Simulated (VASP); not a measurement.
# K3Ba (I4/mmm) in VASP: single point with PBEsol

Aim: the single point of K3Ba with PBEsol.

Program: VASP 6.6.1. These are calculated values, not measurements. Logs are shortened: lines on timing, memory, paths and dates and some standing lists are left out, and cuts for length are marked.

## Step 1: The cell of the first run

The structure is tetragonal, space group I4/mmm (No. 139). Conventional cell: a = 6.023 Å, b = 6.023 Å, c = 15.093 Å, α = 90.00°, β = 90.00°, γ = 90.00°. Within 5.6 Å of K (site symmetry -4m2) lie 8 K at 4.26 to 4.83 Å and 4 Ba at 4.83 Å. K (site symmetry 4/mmm) has 4 Ba at 4.26 Å and 8 K at 4.83 Å within 5.6 Å. Ba (site symmetry 4/mmm) has 12 K at 4.26 to 4.83 Å within 5.6 Å.

## Step 2: Single point, PBEsol (strained)

INCAR reads:

```
SYSTEM = K3Ba
PREC     = Accurate       ! precision mode
ENCUT    = 520            ! plane-wave cutoff, eV
EDIFF    = 1E-6           ! SCF threshold, eV
ISMEAR   = 0              ! smearing method
SIGMA    = 0.1            ! smearing width, eV
LREAL    = .False.        ! projectors in reciprocal space
LASPH    = .True.         ! aspherical terms in the spheres
NELM     = 100            ! most SCF steps
ALGO     = Normal         ! electronic algorithm
ISIF     = 2              ! what is computed and relaxed
LWAVE    = .False.        ! write WAVECAR
LCHARG   = .False.        ! write CHGCAR
GGA      = PS             ! functional
NBANDS   = 26             ! bands
```

KPOINTS reads:

```
regular mesh
0
Gamma
  10 10 10
  0 0 0
```

POSCAR reads:

```
K3Ba
1.0
   -3.0113346964      3.0113346964      7.5466899898
    3.0113346964     -3.0113346964      7.5466899898
    3.0113346964      3.0113346964     -7.5466899898
K Ba
3 1
Direct
    0.7500000000      0.2500000000      0.5000000000
    0.2500000000      0.7500000000      0.5000000000
    0.5000000000      0.5000000000      0.0000000000
    0.0000000000      0.0000000000      0.0000000000
```

Potentials or basis: VASP PAW PBE potentials, release 64 (K_sv, Ba_sv).

Run with:

```console
$ cat potpaw_PBE.64/K_sv/POTCAR potpaw_PBE.64/Ba_sv/POTCAR > POTCAR
$ mpirun -np 1 vasp_std > vasp.out
```

OUTCAR:

```text
SYSTEM = K3Ba
   PREC = Accurate
   ENCUT = 520
   EDIFF = 1E-6
   ISMEAR = 0
   LREAL = .False.
   LASPH = .True.
   NELM = 100
   ISIF = 2
   GGA = PS

 ion  position               nearest neighbor table
   1  0.750  0.250  0.500-
   2  0.250  0.750  0.500-
   3  0.500  0.500  0.000-   4 4.26   4 4.26   4 4.26   4 4.26
   4  0.000  0.000  0.000-   3 4.26   3 4.26   3 4.26   3 4.26

  LATTYP: Found a body centered tetragonal cell.
 ALAT       =     6.0226693928
 C/A-ratio  =     2.5060947223

  Lattice vectors:

 A1 = (  -3.0113346964,   3.0113346964,   7.5466899898)
 A2 = (   3.0113346964,  -3.0113346964,   7.5466899898)
 A3 = (   3.0113346964,   3.0113346964,  -7.5466899898)

Analysis of symmetry for initial positions (statically):
=====================================================================
 Subroutine PRICEL returns:
 Original cell was already a primitive cell.

 Routine SETGRP: Setting up the symmetry group for a
 body centered tetragonal supercell.

 Subroutine GETGRP returns: Found 16 space group operations
 (whereof 16 operations were pure point group operations)
 out of a pool of 16 trial point group operations.

The static configuration has the point symmetry D_4h.

Analysis of symmetry for dynamics (positions and initial velocities):
=====================================================================
 Subroutine PRICEL returns:
 Original cell was already a primitive cell.

 Routine SETGRP: Setting up the symmetry group for a
 body centered tetragonal supercell.

 Subroutine GETGRP returns: Found 16 space group operations
 (whereof 16 operations were pure point group operations)
 out of a pool of 16 trial point group operations.

The dynamic configuration has the point symmetry D_4h.

 Subroutine INISYM returns: Found 16 space group operations
 (whereof 16 operations are pure point group operations),
 and found     1 'primitive' translations

----------------------------------------------------------------------------------------

                                     Primitive cell

  volume of cell :     273.7377

  direct lattice vectors                    reciprocal lattice vectors
    -3.011334696  3.011334696  7.546689990     0.000000000  0.166039332  0.066254212
     3.011334696 -3.011334696  7.546689990     0.166039332  0.000000000  0.066254212
     3.011334696  3.011334696 -7.546689990     0.166039332  0.166039332  0.000000000

  length of vectors
     8.665379571  8.665379571  8.665379571     0.178769909  0.178769909  0.234815075

  position of ions in fractional coordinates (direct lattice)
     0.750000000  0.250000000  0.500000000
     0.250000000  0.750000000  0.500000000
     0.500000000  0.500000000  0.000000000
     0.000000000  0.000000000  0.000000000

  ion indices of the primitive-cell ions
   primitive index   ion index
                 1           1
                 2           2
                 3           3
                 4           4

----------------------------------------------------------------------------------------

 KPOINTS: regular mesh

Automatic generation of k-mesh.
 Grid dimensions read from file:
 generate k-points for:   10   10   10

 Generating k-lattice:

  Cartesian coordinates                     Fractional coordinates (reciprocal lattice)
     0.000000000  0.016603933  0.006625421     0.100000000  0.000000000 -0.000000000
     0.016603933  0.000000000  0.006625421     0.000000000  0.100000000 -0.000000000
     0.016603933  0.016603933  0.000000000     0.000000000  0.000000000  0.100000000

  Length of vectors
     0.017876991  0.017876991  0.023481507

  Shift w.r.t. Gamma in fractional coordinates (k-lattice)
     0.000000000  0.000000000  0.000000000

 Subroutine IBZKPT returns following result:
 ===========================================

 Found    102 irreducible k-points:

 Following reciprocal coordinates:
            Coordinates               Weight
  0.000000  0.000000  0.000000      1.000000
  0.100000  0.000000  0.000000      8.000000
  0.200000  0.000000  0.000000      8.000000
  0.300000  0.000000  0.000000      8.000000
  0.400000  0.000000  0.000000      8.000000
  0.500000 -0.000000  0.000000      4.000000
[... 16 lines left out ...]
  0.300000  0.300000  0.000000      8.000000
  0.400000  0.300000  0.000000     16.000000
 [... further k-points ...]
   k-points           NKPTS =    102   k-points in BZ     NKDIM =    102   number of bands    NBANDS=     26
   number of dos      NEDOS =    301   number of ions     NIONS =      4
   total plane-waves  NPLWV = 262144
   dimension x,y,z NGX =    64 NGY =   64 NGZ =   64
   dimension x,y,z NGXF=   128 NGYF=  128 NGZF=  128
   ions per type =               3   1
   NGX,Y,Z   is equivalent  to a cutoff of  12.28, 12.28, 12.28 a.u.
   NGXF,Y,Z  is equivalent  to a cutoff of  24.56, 24.56, 24.56 a.u.
 SYSTEM =  K3Ba
   PREC   = accura    normal or accurate (medium, high low for compatibility)
   ISTART =      0    job   : 0-new  1-cont  2-samecut
   ICHARG =      2    charge: 1-file 2-atom 10-const
   ISPIN  =      1    spin polarized calculation?
   LNONCOLLINEAR =      F non collinear calculations
   LSORBIT =      F    spin-orbit coupling
   LASPH  =      T    aspherical Exc in radial PAW
   ENCUT  =  520.0 eV  38.22 Ry    6.18 a.u.  16.11 16.11 16.11*2*pi/ulx,y,z
   NELM   =    100;   NELMIN=  2; NELMDL= -5     # of ELM steps
   EDIFF  = 0.1E-05   stopping-criterion for ELM
   LREAL  =      F    real-space projection
   EDIFFG = 0.1E-04   stopping-criterion for IOM
   NSW    =      0    number of steps for IOM
   IBRION =     -1    ionic relax: 0-MD 1-quasi-New 2-CG
   NFREE  =      0    steps in history (QN), initial steepest desc. (CG)
   ISIF   =      2    stress and relaxation
   ISYM   =      2    0-nonsym 1-usesym 2-fastsym
   POTIM  = 0.5000    time-step for ionic-motion
   TEBEG  =    0.0;   TEEND  =   0.0 temperature during run
   PSTRESS=    0.0 pullay stress
   NELECT =      37.0000    total number of electrons
   NUPDOWN=      -1.0000    fix difference up-down
   EMIN   =  10.00;   EMAX   =-10.00  energy-range for DOS
   EFERMI =   0.00;   METHOD = LEGACY
   ISMEAR =     0;   SIGMA  =   0.10  broadening in eV -4-tet -1-fermi 0-gaus
   EFERMI_NEDOS =   21; number of points for ismear=-14 and -15
   IALGO  =     38    algorithm
   IMIX   =      4    mixing-type and parameters
     AMIX     =   0.40;   BMIX     =  1.00
     AMIX_MAG =   1.60;   BMIX_MAG =  1.00
  volume/ion in A,a.u.               =      68.43       461.82
  Fermi-wavevector in a.u.,A,eV,Ry     =   0.840164  1.587679  9.604012  0.705875
  Thomas-Fermi vector in A             =   1.954501
   LORBIT       =      0    0 simple, 1 ext, 2 COOP (PROOUT), +10 PAW based schemes
   GGA     = PS    functional components
   LHFCALC =     F    Hartree Fock is set to
   AEXX    =    0.0000 exact exchange contribution
   IVDW    =     0    specifies the selected vdW correction
   LEPSILON=     F    determine dielectric tensor
   LRPA    =     F    only Hartree local field effects (RPA)
 non-spin polarized calculation
 Gauss-broadening in eV      SIGMA  =   0.10
  energy-cutoff  :      520.00
  volume of cell :      273.74
 maximum number of plane-waves:      7404
   NGX = 33   NGY = 33   NGZ = 33

 number of electron      37.0000001 magnetization

 Free energy of the ion-electron system (eV)
  ---------------------------------------------------
  ext. energy  EPLUGINS =         0.00000000
  ---------------------------------------------------
  free energy    TOTEN  =        -5.00389951 eV

  energy without entropy =       -4.97522940  energy(sigma->0) =       -4.98956446

 E-fermi :   0.2800     XC(G=0):  -6.2509

 val. band max:        0.2792862942   @ k =   0.2000   0.1000   0.1000
 cond. band min:       0.2842166668   @ k =  -0.4000   0.5000   0.3000
 fundamental gap:      0.0049303726
 Fermi energy:         0.2800212826

 k-point     1 :       0.0000    0.0000    0.0000
  band No.  band energies     occupation
      1     -31.4231      2.00000
      2     -31.4131      2.00000
      3     -31.2818      2.00000
      4     -29.4824      2.00000
      5     -15.0205      2.00000
      6     -15.0205      2.00000
[... 18 lines left out ...]
     25       2.5014      0.00000
     26       2.5178      0.00000

 k-point     2 :       0.1000    0.0000    0.0000
  band No.  band energies     occupation
      1     -31.4228      2.00000
      2     -31.4134      2.00000
      3     -31.2818      2.00000
      4     -29.4824      2.00000
      5     -15.0189      2.00000
      6     -15.0185      2.00000
[... 18 lines left out ...]
     25       2.2067      0.00000
     26       2.5581      0.00000

 k-point     3 :       0.2000    0.0000    0.0000
  band No.  band energies     occupation
      1     -31.4221      2.00000
      2     -31.4141      2.00000
      3     -31.2818      2.00000
      4     -29.4824      2.00000
      5     -15.0139      2.00000
      6     -15.0126      2.00000
[... 18 lines left out ...]
     25       2.1961      0.00000
     26       2.6504      0.00000

 k-point     4 :       0.3000    0.0000    0.0000
  band No.  band energies     occupation
      1     -31.4210      2.00000
      2     -31.4152      2.00000
      3     -31.2817      2.00000
      4     -29.4824      2.00000
      5     -15.0057      2.00000
      6     -15.0034      2.00000
[... 18 lines left out ...]
     25       2.3568      0.00000
     26       2.7545      0.00000
[... 496 lines left out ...]
      1     -31.4213      2.00000
      2     -31.4148      2.00000
      3     -31.2817      2.00000
      4     -29.4824      2.00000
      5     -15.0258      2.00000
      6     -14.9887      2.00000
[... 18 lines left out ...]
     25       2.2639      0.00000
     26       2.6029      0.00000

 k-point    23 :       0.3000    0.3000    0.0000
  band No.  band energies     occupation
      1     -31.4198      2.00000
      2     -31.4163      2.00000
      3     -31.2817      2.00000
      4     -29.4823      2.00000
      5     -15.0296      2.00000
      6     -15.0013      2.00000
[... 18 lines left out ...]
     25       2.2449      0.00000
     26       2.2674      0.00000

 k-point    24 :       0.4000    0.3000    0.0000
  band No.  band energies     occupation
      1     -31.4189      2.00000
      2     -31.4171      2.00000
      3     -31.2817      2.00000
      4     -29.4823      2.00000
      5     -15.0287      2.00000
      6     -15.0149      2.00000
[... 18 lines left out ...]
     25       2.0975      0.00000
     26       2.2588      0.00000

 [... further k-points ...]

------------------------ aborting loop because EDIFF is reached ----------------------------------------

  FORCE on cell =-STRESS in cart. coord.  units (eV):
  Direction    XX          YY          ZZ          XY          YZ          ZX
  --------------------------------------------------------------------------------------
  -------------------------------------------------------------------------------------
  Total        0.3827497      0.3827497     -0.7680694      0.0000000      0.0000000      0.0000000
  in kB        2.2402209      2.2402209     -4.4954846      0.0000000      0.0000000      0.0000000
  external PRESSURE =      -0.0050143 kB  Pullay stress =       0.0000000 kB

 VOLUME and BASIS-vectors are now :
 -----------------------------------------------------------------------------
  energy-cutoff  :      520.00
  volume of cell :      273.74
      direct lattice vectors                 reciprocal lattice vectors
    -3.011334696  3.011334696  7.546689990     0.000000000  0.166039332  0.066254212
     3.011334696 -3.011334696  7.546689990     0.166039332  0.000000000  0.066254212
     3.011334696  3.011334696 -7.546689990     0.166039332  0.166039332  0.000000000

 POSITION                                       TOTAL-FORCE (eV/Angst)
 -----------------------------------------------------------------------------------
      0.00000      3.01133      3.77334        -0.000000      0.000000     -0.000000
      3.01133      0.00000      3.77334         0.000000     -0.000000     -0.000000
      0.00000      0.00000      7.54669        -0.000000      0.000000      0.000000
      0.00000      0.00000      0.00000        -0.000000      0.000000      0.000000
 -----------------------------------------------------------------------------------
    total drift:                               -0.000000     -0.000000     -0.000000

  FREE ENERGIE OF THE ION-ELECTRON SYSTEM (eV)
  ---------------------------------------------------
  free  energy   TOTEN  =        -5.0038995104 eV

  energy  without entropy=       -4.9752294037  energy(sigma->0) =       -4.98956446
```

Wall time 10 min (1 thread of Intel Xeon Platinum 8488C (Sapphire Rapids), shared host); peak memory 1 GiB.

Results:

| Item | Value |
| --- | --- |
| Free energy | -5.0039 eV |
| Pressure | 0.0 GPa |
| Band gap on the k mesh | zero (an odd number of electrons rules out a gap without spin polarisation) |

Caveat: the cell differs from its parent crystal (strained); the PAW data sets were made with another functional, which shifts forces and pressure a little; spin-orbit coupling is left out, which moves the levels of the heavy elements.
